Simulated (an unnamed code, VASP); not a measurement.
**InP: VASP beside the unnamed code**

One calculation is typed for both programs; each brings its own data sets. How far apart do they land? Of the first pair: The structure shown is the start of the unnamed-code relaxation below; VASP solves that cell, so the two are compared at the walk's first step.

Program: the unnamed code. Level of theory: plane waves, with VASP 6.6.1 beside it; PBE. Results are calculated unless marked as measured.

**1. The starting structure**

It takes space group Imm2 (No. 44, orthorhombic). Conventional cell: a = 4.088 Å, b = 4.216 Å, c = 6.021 Å, α = 90.00°, β = 90.00°, γ = 90.00°. P has 4 In at 2.55 to 2.58 Å nearest. In has 4 P at 2.55 to 2.58 Å nearest. Farther neighbours are not listed.

**2. The unnamed code: relaxation, PBE**

The unnamed code runs on its PAW soft_1 files.

The two programs are compared at the cell with which this relaxation starts, whose forces are those of its first step.

The input, input.yaml:

```yaml
crystal:
  lattice:
    - [-0.0453173869, 2.9357814344, 3.0104202215]
    - [2.9357814344, -0.0453173869, 3.0104202215]
    - [2.8904640475, 2.8904640475, 0.0]
  atoms:
    - { symbol: P, position: [0.7483477999, 0.7483477999, 0.7516522001] }
    - { symbol: In, position: [0.0016522001, 0.0016522001, -0.0016522001] }
  conventional_axes: [[0, 0, 1], [1, -1, 0], [1, 1, -1]]
kpoints:
  mp_grid: { grid: [20, 20, 20] }
hamiltonian:
  xc: pbe
  pseudopotentials: { kind: paw, paw: { folder: soft_1 } }
scf:
  occupations: { method: gaussian, width: 0.02 }
output:
  forces: true
  stress: true
  eigenvalues: true
relax:
  adjacent_minimum: "off"
  f_tol: 0.001
  max_steps: 60
  cell: { stress_tol: 0.01, fix: [a, angles] }
```

Run with:

```bash
$ dft run input.yaml --threads 4 --pin off --max-ram 10240MiB --backend cpu --events-out ev --progress --plain --runs-dir out
```

Numbers of over 12 decimals in the logs are rounded to 6 here.

The log of the run:

```text
Engine: dft, aarch64-unknown-linux-gnu
Pseudopotentials: kind: paw
Pseudopotential: P, paw, valence charge 5, recommended cutoff 420 eV (normal), soft_1/P.paw
Pseudopotential: In, paw, valence charge 13, recommended cutoff 420 eV (normal), soft_1/In.paw
Functional definition: PBE
  parameter kappa = 0.804
  parameter beta = 0.066725
  exchange = pbe_x(kappa = kappa, mu = beta*pi^2/3)
  correlation = pbe_c(beta = beta)
Crystal: 2 atoms, lattice volume = 51.880 Å³
Basis set: ecut = 420 eV, 991 PW (Γ), exchange–correlation on 60×60×60 points (8 copies of the dense FFT grid, shifted against one another)
Bands: 13, of which v1, the nominal top of the filled ones, is band 9 counted from 1 (8 counted from 0)
Symmetry: 4 space group operations
Space group: Imm2 (ITA 44), of the structure as read, at distance tolerance 3.7e-5 Å
k-points: 1166 of 8000 (time reversal used)
Non-local potential: P, projectors of the file, l = 0: 2, l = 1: 2, l = 2: 1
Non-local potential: In, projectors of the file, l = 0: 2, l = 1: 2, l = 2: 2, l = 3: 1
PAW form: soft (Blöchl's): semilocal exchange-correlation on the pseudo side does not see the compensation charge
PAW one-centre angular grid: P, 110 points (default); XC on 64 Gauss nodes
PAW one-centre angular grid: In, 590 points (default); XC on 64 Gauss nodes
Initial density: superposition of atomic densities (chi_scale 0.1, normalization cell, long waves kept (reshape's long-wave potential 0.00 eV rms))
Initial wavefunctions: pseudopotential atomic-orbital guess
Functional: x = pbe(κ = 0.804, μ = 0.219515), c = pbe(β = 0.066725)
SCF iter   1: F=—  HF=-6354.278708 eV  |F-HF|=—  |Δ(HF+E_count)|=         —  Δρ=3.36e-2  dr2=8.53e-1  ethr=3.10e-3  ⟨swp⟩=6.6  Hψ=107085  notcnv=0
preconditioner: auto → none  [insulator: Δε(μ)=0.713 eV  Ē_g=14.375 eV  σ=0.020 eV  W_gap=1.00  n_scr=14 (ndim 8)  ℏωp=21.9 eV  f_vac=0.000  D(μ)=0.00/eV (n_scr^D=0)  ε∞_Penn≈3.3]
SCF iter   2: F=—  HF=-6354.072463 eV  |F-HF|=—  |Δ(HF+E_count)|=   2.06e-1  Δρ=1.56e-2  dr2=9.20e-2  ethr=3.10e-3  ⟨swp⟩=3.3  Hψ=36802  notcnv=0
SCF iter   3: F=—  HF=-6354.063030 eV  |F-HF|=—  |Δ(HF+E_count)|=   9.43e-3  Δρ=6.24e-3  dr2=1.51e-2  ethr=5.11e-4  ⟨swp⟩=2.5  Hψ=26058  notcnv=0
SCF iter   4: F=—  HF=-6354.063132 eV  |F-HF|=—  |Δ(HF+E_count)|=   1.02e-4  Δρ=1.00e-3  dr2=3.59e-4  ethr=8.36e-5  ⟨swp⟩=3.5  Hψ=31080  notcnv=0
SCF iter   5: F=—  HF=-6354.063054 eV  |F-HF|=—  |Δ(HF+E_count)|=   7.80e-5  Δρ=2.31e-4  dr2=1.29e-5  ethr=1.99e-6  ⟨swp⟩=2.0  Hψ=26547  notcnv=0
SCF iter   6: F=—  HF=-6354.063067 eV  |F-HF|=—  |Δ(HF+E_count)|=   1.31e-5  Δρ=2.95e-5  dr2=3.67e-7  ethr=7.15e-8  ⟨swp⟩=3.0  Hψ=25876  notcnv=0
SCF iter   7: F=-6354.063067 eV  HF=-6354.063067 eV  |F-HF|=1.12e-8  |Δ(HF+E_count)|=   3.27e-8  Δρ=7.56e-6  dr2=3.31e-8  ethr=5.56e-10  ⟨swp⟩=8.0  Hψ=83191  notcnv=0
SCF 1 converged in 7 iterations: F = -6354.063067 eV  dr2 = 3.31e-8
  greatest PAW one-centre occupation: 0.981 electrons in one spin orbital (limit 2), on the In atom at site 1 (counted from 0), in its partial waves of l = 2
relax step   1: F+E_penalty+E_count = -6354.06306711 eV  Δ(F+E_penalty+E_count) = +0.000e0 eV  max|allowed force component| = 8.158e-2 eV/Å  Δτ_max = 0.0000 Å  P = +1.246 GPa  Ω = 51.880 Å³  fix = [a, alpha, beta, gamma]  reactions: a +3.178 GPa  (7 SCF iters, dr2 threshold 1.00e-7 eV, accepted)
[...]
relax step   2: F+E_penalty+E_count = -6354.06385077 eV  Δ(F+E_penalty+E_count) = -7.837e-4 eV  max|allowed force component| = 5.468e-3 eV/Å  Δτ_max = 0.0059 Å  P = +0.837 GPa  Ω = 52.187 Å³  energy of the carried Pulay correction = -3.346e-5 eV  fix = [a, alpha, beta, gamma]  reactions: a +2.622 GPa  (4 SCF iters, dr2 threshold 2.00e-7 eV, accepted)
[...]
relax step   3: F+E_penalty+E_count = -6354.06387444 eV  Δ(F+E_penalty+E_count) = -2.367e-5 eV  max|allowed force component| = 1.586e-4 eV/Å  Δτ_max = 0.0008 Å  P = +0.884 GPa  Ω = 52.150 Å³  energy of the carried Pulay correction = -2.937e-5 eV  fix = [a, alpha, beta, gamma]  reactions: a +2.653 GPa  (4 SCF iters, dr2 threshold 2.02e-8 eV, accepted)
[...]
relax step   4: F+E_penalty+E_count = -6354.06390400 eV  Δ(F+E_penalty+E_count) = -2.957e-5 eV  max|allowed force component| = 1.663e-4 eV/Å  Δτ_max = 0.0000 Å  P = +0.884 GPa  Ω = 52.150 Å³  fix = [a, alpha, beta, gamma]  reactions: a +2.653 GPa  stress off target by 4.48e-3 GPa on what of the cell is left free  SCF on the basis re-selected at this cell (its energy is not comparable with the rows above)  (6 SCF iters)
basis re-selected at this cell: Δ(F+E_penalty+E_count) = -2.957e-5 eV, ΔP = +0.000 GPa vs the last step (what re-selecting the basis moved, of the pressure what is left beyond the Pulay correction that the steps carried, after the strain that the cell walked since its last selection, with what the two solves' SCF thresholds leave and, on support functions, any second-order correction that the steps lacked; it is no m [...]
SCF converged after 6 iterations
Free energy (F): -6354.063904 eV
Harris-Foulkes:  -6354.063904 eV  (|F-HF|=1.82e-12)
Internal energy: -6354.063904 eV  (E = F + TS)
E sigma→0 (E₀):  -6354.063904 eV
Fermi energy:    6.912953 eV
--- Per-component energies (eV) ---
  E_band       = -57.952941
  E_kinetic    = 286.607246
  E_local      = -1352.093309  (includes V_loc(G=0)·N_el)
  E_nonlocal   = 359.569307
  E_hartree    = 541.761793
  E_xc         = -215.020348
  E_vxc        = -149.381879  (∫ρ·V_xc dr)
  E_paw        = -4768.387968  (= ΣΔE_a)
  E_vpaw       = -286.178035  (= ΣTr[D̂ρ^β])
  E_aug_tail   = 0.000142  (compensation charges beyond the density's cutoff)
  E_ewald      = -1206.500766
  E_smearing   = -0.000000  (= −TS)
  E_closure    = 0.000000  (closes the sum)
  Σ components = -6354.063904   (vs F -6354.063904, Δ=0.00e0)
--- Forces (eV/Å), atoms counted from 1 ---
  atom   1  P     -0.00000000    -0.00000000     0.00016631
  atom   2  In     0.00000000     0.00000000    -0.00016630
  max |Σ_I F_I| component: 1.34e-8 eV/Å
--- Stress (GPa, compression-positive) ---
        1.324142       1.328626       0.000000
        1.328626       1.324142      -0.000000
        0.000000      -0.000000       0.003647
  P = ⅓ Tr σ = 0.8840 GPa (8.840 kbar)
--- Band table (eV; the first three rows and the last of 1166) ---
  k-point 0: bands = [... 5 lower, -4.6901, 6.4808, 6.5349, 6.7386, 7.0873, 10.5023, 10.7322, 10.8381]
  k-point 1: bands = [... 5 lower, -4.6620, 6.1432, 6.5049, 6.5617, 7.4808, 10.5538, 10.7576, 10.8509]
  k-point 2: bands = [... 5 lower, -4.5786, 5.4677, 6.4219, 6.4513, 7.8984, 10.6964, 10.7864, 10.9764]
  k-point 1165: bands = [... 5 lower, -2.5345, 0.8722, 4.3415, 4.6597, 8.4233, 9.1314, 15.3847, 15.9320]
--- Relaxed structure (3 steps of the walk, 3 accepted, 1 SCFs on fresh bases) ---
  F+E_penalty+E_count = -6354.06390400 eV   max|allowed force component| = 1.663e-4 eV/Å   (the final SCF, on the basis selected at the relaxed cell)
  cell:  # Å, volume = 52.1496 Å³
    - [-0.045613, 2.936077, 3.025454]
    - [2.936077, -0.045613, 3.025454]
    - [2.8904640475, 2.8904640475, 0.0]
  atoms:
    - { symbol: P, position: [0.747503, 0.747503, 0.752497] }
    - { symbol: In, position: [0.00249695, 0.00249695, -0.00249695] }
```

The job ended after 95 s (4 threads of Arm Neoverse V1, shared host; peak memory 1.2 GiB).

The column dr2 measures how far the density is from self-consistency, as an energy; F and HF (Harris–Foulkes) agree once it is small.

**3. VASP: single point, PBE, start cell, pair 1**

The same cell, functional, mesh and smearing now go to VASP, with its own data sets.

Lines of VASP's logs that name or quote its potential files are left out.

The input, INCAR:

```
SYSTEM = InP
PREC = Accurate
ENCUT = 400
EDIFF = 1E-06
NELM = 120
ISMEAR = 0
SIGMA = 0.02
LREAL = .FALSE.
ALGO = Normal
GGA = PE
NBANDS = 15
LORBIT = 11
LWAVE = .FALSE.
LCHARG = .FALSE.
ISIF = 2
LASPH = .TRUE.
GGA_COMPAT = .FALSE.
EFERMI = MIDGAP
KPAR = 2
```

The input, POSCAR:

```
InP
1.0
   -0.0453170000      2.9357810000      3.0104200000
    2.9357810000     -0.0453170000      3.0104200000
    2.8904640000      2.8904640000      0.0000000000
P In
1 1
Direct
    0.7483479049      0.7483479049      0.7516520951
    0.0016522611      0.0016522611      0.9983477389
```

The input, KPOINTS:

```
Automatic mesh
0
Gamma
20 20 20
0 0 0
```

PAW data sets: P and In_d (PBE family, release 64).

Run with:

```bash
$ mpirun -np 2 vasp_std
```

The log of the run:

```text
[banner, memory and clock lines left out]
running    2 mpi-ranks, on    1 nodes
 distrk:  each k-point on    1 cores,    2 groups
 distr:  one band on    1 cores,    1 groups

 POSCAR found type information on POSCAR P In
 POSCAR found :  2 types and       2 ions
 LDA part: xc-table for (Slater+PW92), standard interpolation
 POSCAR, INCAR and KPOINTS ok, starting setup
 FFT: planning ... GRIDC
 FFT: planning ... GRID_SOFT
 FFT: planning ... GRID
 WAVECAR not read
 entering main loop
       N       E                     dE             d eps       ncg     rms          rms(c)
DAV:   1     0.103523640703E+03    0.10352E+03   -0.73047E+03 35259   0.110E+03
DAV:   2    -0.186226642261E+01   -0.10539E+03   -0.10141E+03 38277   0.277E+02
DAV:   3    -0.862205529463E+01   -0.67598E+01   -0.67254E+01 45676   0.744E+01
DAV:   4    -0.879611748106E+01   -0.17406E+00   -0.17401E+00 44335   0.132E+01
DAV:   5    -0.880442950236E+01   -0.83120E-02   -0.83118E-02 52797   0.240E+00    0.541E+00
DAV:   6    -0.841914530684E+01    0.38528E+00   -0.64932E-01 55506   0.133E+01    0.329E+00
DAV:   7    -0.839348822255E+01    0.25657E-01   -0.16401E-01 49114   0.322E+00    0.123E+00
DAV:   8    -0.839393665764E+01   -0.44844E-03   -0.14740E-02 44920   0.152E+00    0.315E-01
DAV:   9    -0.839461302636E+01   -0.67637E-03   -0.15472E-03 45581   0.467E-01    0.165E-01
DAV:  10    -0.839472744090E+01   -0.11441E-03   -0.21773E-04 56076   0.158E-01    0.113E-01
DAV:  11    -0.839479580053E+01   -0.68360E-04   -0.71788E-05 41980   0.691E-02    0.191E-02
DAV:  12    -0.839479943232E+01   -0.36318E-05   -0.13751E-05 48014   0.555E-02    0.148E-02
DAV:  13    -0.839479977743E+01   -0.34511E-06   -0.10193E-06 31672   0.695E-03
   1 F= -.83947998E+01 E0= -.83947998E+01  d E =-.991412E-50
```

Hardware: 2 MPI ranks of Intel Xeon Platinum 8559C (Emerald Rapids), shared host.

Parts of OUTCAR (step 3):

```text
ion  position               nearest neighbor table
   1  0.748  0.748  0.752-   2 2.55   2 2.55   2 2.58   2 2.58
   2  0.002  0.002  0.998-   1 2.55   1 2.55   1 2.58   1 2.58

  LATTYP: Found a body centered orthorhombic cell.
 ALAT       =     4.0877333904
 B/A-ratio  =     1.0313562113
 C/A-ratio  =     1.4729042785

 Subroutine GETGRP returns: Found  4 space group operations
 (whereof  4 operations were pure point group operations)

The static configuration has the point symmetry C_2v.

 Found   1166 irreducible k-points:

   k-points           NKPTS =   1166   k-points in BZ     NKDIM =   1166   number of bands    NBANDS=     15

   dimension x,y,z NGX =    28 NGY =   28 NGZ =   28
   dimension x,y,z NGXF=    56 NGYF=   56 NGZF=   56

   ENCUT  =  400.0 eV  29.40 Ry    5.42 a.u.   6.86  6.86  6.67*2*pi/ulx,y,z

   NELECT =      18.0000    total number of electrons

 k-points in reciprocal lattice and weights: Automatic mesh
   0.00000000  0.00000000  0.00000000       0.000
   0.05000000  0.00000000  0.00000000       0.001
   0.10000000  0.00000000  0.00000000       0.001
   0.15000000  0.00000000  0.00000000       0.001
   0.20000000  0.00000000  0.00000000       0.001
   0.25000000  0.00000000  0.00000000       0.001
   0.30000000  0.00000000  0.00000000       0.001
   0.35000000  0.00000000  0.00000000       0.001
   0.40000000  0.00000000  0.00000000       0.001
[...]
0.25000000  0.25000000  0.50000000       0.000
  -0.25000000  0.25000000  0.50000000       0.000

 average (electrostatic) potential at core
       1 -83.0349       2 -95.9375

 E-fermi :   5.1904

 k-point     1 :       0.0000    0.0000    0.0000
  band No.  band energies     occupation
    ...
      5      -9.1267      2.00000
      6      -6.4502      2.00000
      7       4.7721      2.00000
      8       4.8217      2.00000
      9       4.9880      2.00000
     10       5.3927      0.00000
     11       8.7717      0.00000
     12       9.0045      0.00000
     13       9.1271      0.00000
     14      13.3009      0.00000
    ...

 k-point     2 :       0.0500    0.0000    0.0000
  band No.  band energies     occupation
    ...
      5      -9.1267      2.00000
      6      -6.4234      2.00000
      7       4.3339      2.00000
      8       4.7600      2.00000
      9       4.9592      2.00000
     10       5.7845      0.00000
     11       8.7974      0.00000
     12       9.0320      0.00000
     13       9.1729      0.00000
     14      13.4423      0.00000
    ...

 k-point     3 :       0.1000    0.0000    0.0000
  band No.  band energies     occupation
    ...
      5      -9.1265      2.00000
      6      -6.3439      2.00000
      7       3.6216      2.00000
      8       4.6744      2.00000
      9       4.8789      2.00000
     10       6.2482      0.00000
     11       8.8891      0.00000
     12       9.1311      0.00000
     13       9.2990      0.00000
     14      13.5859      0.00000
    ...

  Total        0.4963962      0.4963962      0.1430639      0.5076843      0.0000000      0.0000000
  in kB       15.3298592     15.3298592      4.4181436     15.6784609      0.0000000      0.0000000
  external PRESSURE =      11.6926207 kB  Pullay stress =       0.0000000 kB

  energy-cutoff  :      400.00
  volume of cell :       51.88
      direct lattice vectors                 reciprocal lattice vectors
    -0.045317000  2.935781000  3.010420000    -0.167723436  0.167723436  0.166089781
     2.935781000 -0.045317000  3.010420000     0.167723436 -0.167723436  0.166089781
     2.890464000  2.890464000  0.000000000     0.172982608  0.172982608 -0.166089781

 POSITION                                       TOTAL-FORCE (eV/Angst)
 -----------------------------------------------------------------------------------
      4.33570      4.33570      4.50568         0.000000      0.000000     -0.080094
      2.89046      2.89046      0.00995         0.000000      0.000000      0.080094
 -----------------------------------------------------------------------------------
    total drift:                                0.000000      0.000000      0.000288

  FREE ENERGIE OF THE ION-ELECTRON SYSTEM (eV)
  ---------------------------------------------------
  free  energy   TOTEN  =        -8.3947997774 eV

  energy  without entropy=       -8.3947997774  energy(sigma->0) =       -8.39479978

 total charge
# of ion       s       p       d       tot
------------------------------------------
    1        1.034   1.478   0.000   2.511
    2        0.827   0.735   9.896  11.458
--------------------------------------------------
tot          1.860   2.213   9.896  13.969

[... 3 further parts left out ...]
```

The run ends at a pressure of 1.17 GPa, with forces up to 0.080 eV/Å.

**4. Differences**

Known differences besides the potentials themselves: the cutoff is 420 eV in the unnamed code and 400 eV in VASP. Total energies have different zeros and are not compared.

Forces (eV/Å; atoms numbered as in POSCAR):

```
atom       unnamed x, y, z          VASP x, y, z
  P1  0.000, 0.000, -0.082  0.000, 0.000, -0.080
 In2   0.000, 0.000, 0.082   0.000, 0.000, 0.080
```

The forces differ by 0.9 meV/Å r.m.s., which is 1.9 % of the r.m.s. force of 0.046 eV/Å (both taken over all components).

**5. The unnamed code: relaxation, PBE**

This run makes the geometry at which the two programs are then compared. The cell compared in this pair holds 52.15 Å³, against 51.88 Å³ for the pair before.

The structure compared here is the end of the unnamed-code relaxation.

This is the run of step 2 again, met here at its other cell.

**6. VASP: single point, PBE, cell relaxed in part, pair 2**

The same cell, functional, mesh and smearing now go to VASP, with its own data sets.

INCAR: that of step 3 with these lines changed.

```diff
@@ -2,3 +2,3 @@
 PREC = Accurate
-ENCUT = 400
+ENCUT = 500
 EDIFF = 1E-06
```

The input, POSCAR:

```
InP
1.0
   -0.0456131083      2.9360771558      3.0254543660
    2.9360771558     -0.0456131083      3.0254543660
    2.8904640475      2.8904640475      0.0000000000
P In
1 1
Direct
    0.7475030455      0.7475030455      0.7524969545
    0.0024969545      0.0024969545      0.9975030455
```

KPOINTS is that of step 3.

Run with:

```bash
$ mpirun -np 2 vasp_std
```

The log of the run:

```text
[... set-up lines as in an earlier step ...]
 entering main loop
       N       E                     dE             d eps       ncg     rms          rms(c)
DAV:   1     0.111104479171E+03    0.11110E+03   -0.82649E+03 35163   0.128E+03
DAV:   2    -0.113361493604E+01   -0.11224E+03   -0.10777E+03 38060   0.304E+02
DAV:   3    -0.859440467848E+01   -0.74608E+01   -0.74188E+01 45550   0.788E+01
DAV:   4    -0.879380816711E+01   -0.19940E+00   -0.19932E+00 44551   0.141E+01
[...]
DAV:  11    -0.839562228307E+01   -0.68880E-04   -0.70267E-05 42295   0.666E-02    0.181E-02
DAV:  12    -0.839562627819E+01   -0.39951E-05   -0.14362E-05 47846   0.569E-02    0.147E-02
DAV:  13    -0.839562663186E+01   -0.35367E-06   -0.10201E-06 31847   0.719E-03
   1 F= -.83956266E+01 E0= -.83956266E+01  d E =-.750379E-38
```

OUTCAR, selected parts (step 6):

```text
  Total        0.4105282      0.4105282     -0.0199785      0.4332772      0.0000000      0.0000000
  in kB       12.6125479     12.6125479     -0.6137927     13.3114621      0.0000000      0.0000000
  external PRESSURE =       8.2037677 kB  Pullay stress =       0.0000000 kB

 POSITION                                       TOTAL-FORCE (eV/Angst)
 -----------------------------------------------------------------------------------
      4.33570      4.33570      4.52307        -0.000000     -0.000000      0.000860
      2.89046      2.89046      0.01511         0.000000      0.000000     -0.000860
 -----------------------------------------------------------------------------------
    total drift:                               -0.000010     -0.000010      0.000404

  FREE ENERGIE OF THE ION-ELECTRON SYSTEM (eV)
  ---------------------------------------------------
  free  energy   TOTEN  =        -8.3956266319 eV

  energy  without entropy=       -8.3956266319  energy(sigma->0) =       -8.39562663

[... 1 part as in an earlier step ...]

[... 2 further parts left out ...]
[key lines of the parts left out:]
E-fermi :   5.1333
```

The run ends at a pressure of 0.82 GPa, with forces up to 8.6e-4 eV/Å.

[end of part 1 of 2]

[Lines on the potential files, build, host, timing and source positions are cut from VASP's logs without a mark.]

[Logs are printed without paths, hosts, clocks, repeated set-up lines and the standing remarks that a program may print on its own settings, such as how far it seeks lower states.]

[Hosts, paths, dates, database ids (printed as entryN), source tags and the programs' standing remarks are cut or masked in the printed files.]

[VASP runs that did not converge can be left out without a line of their own.]
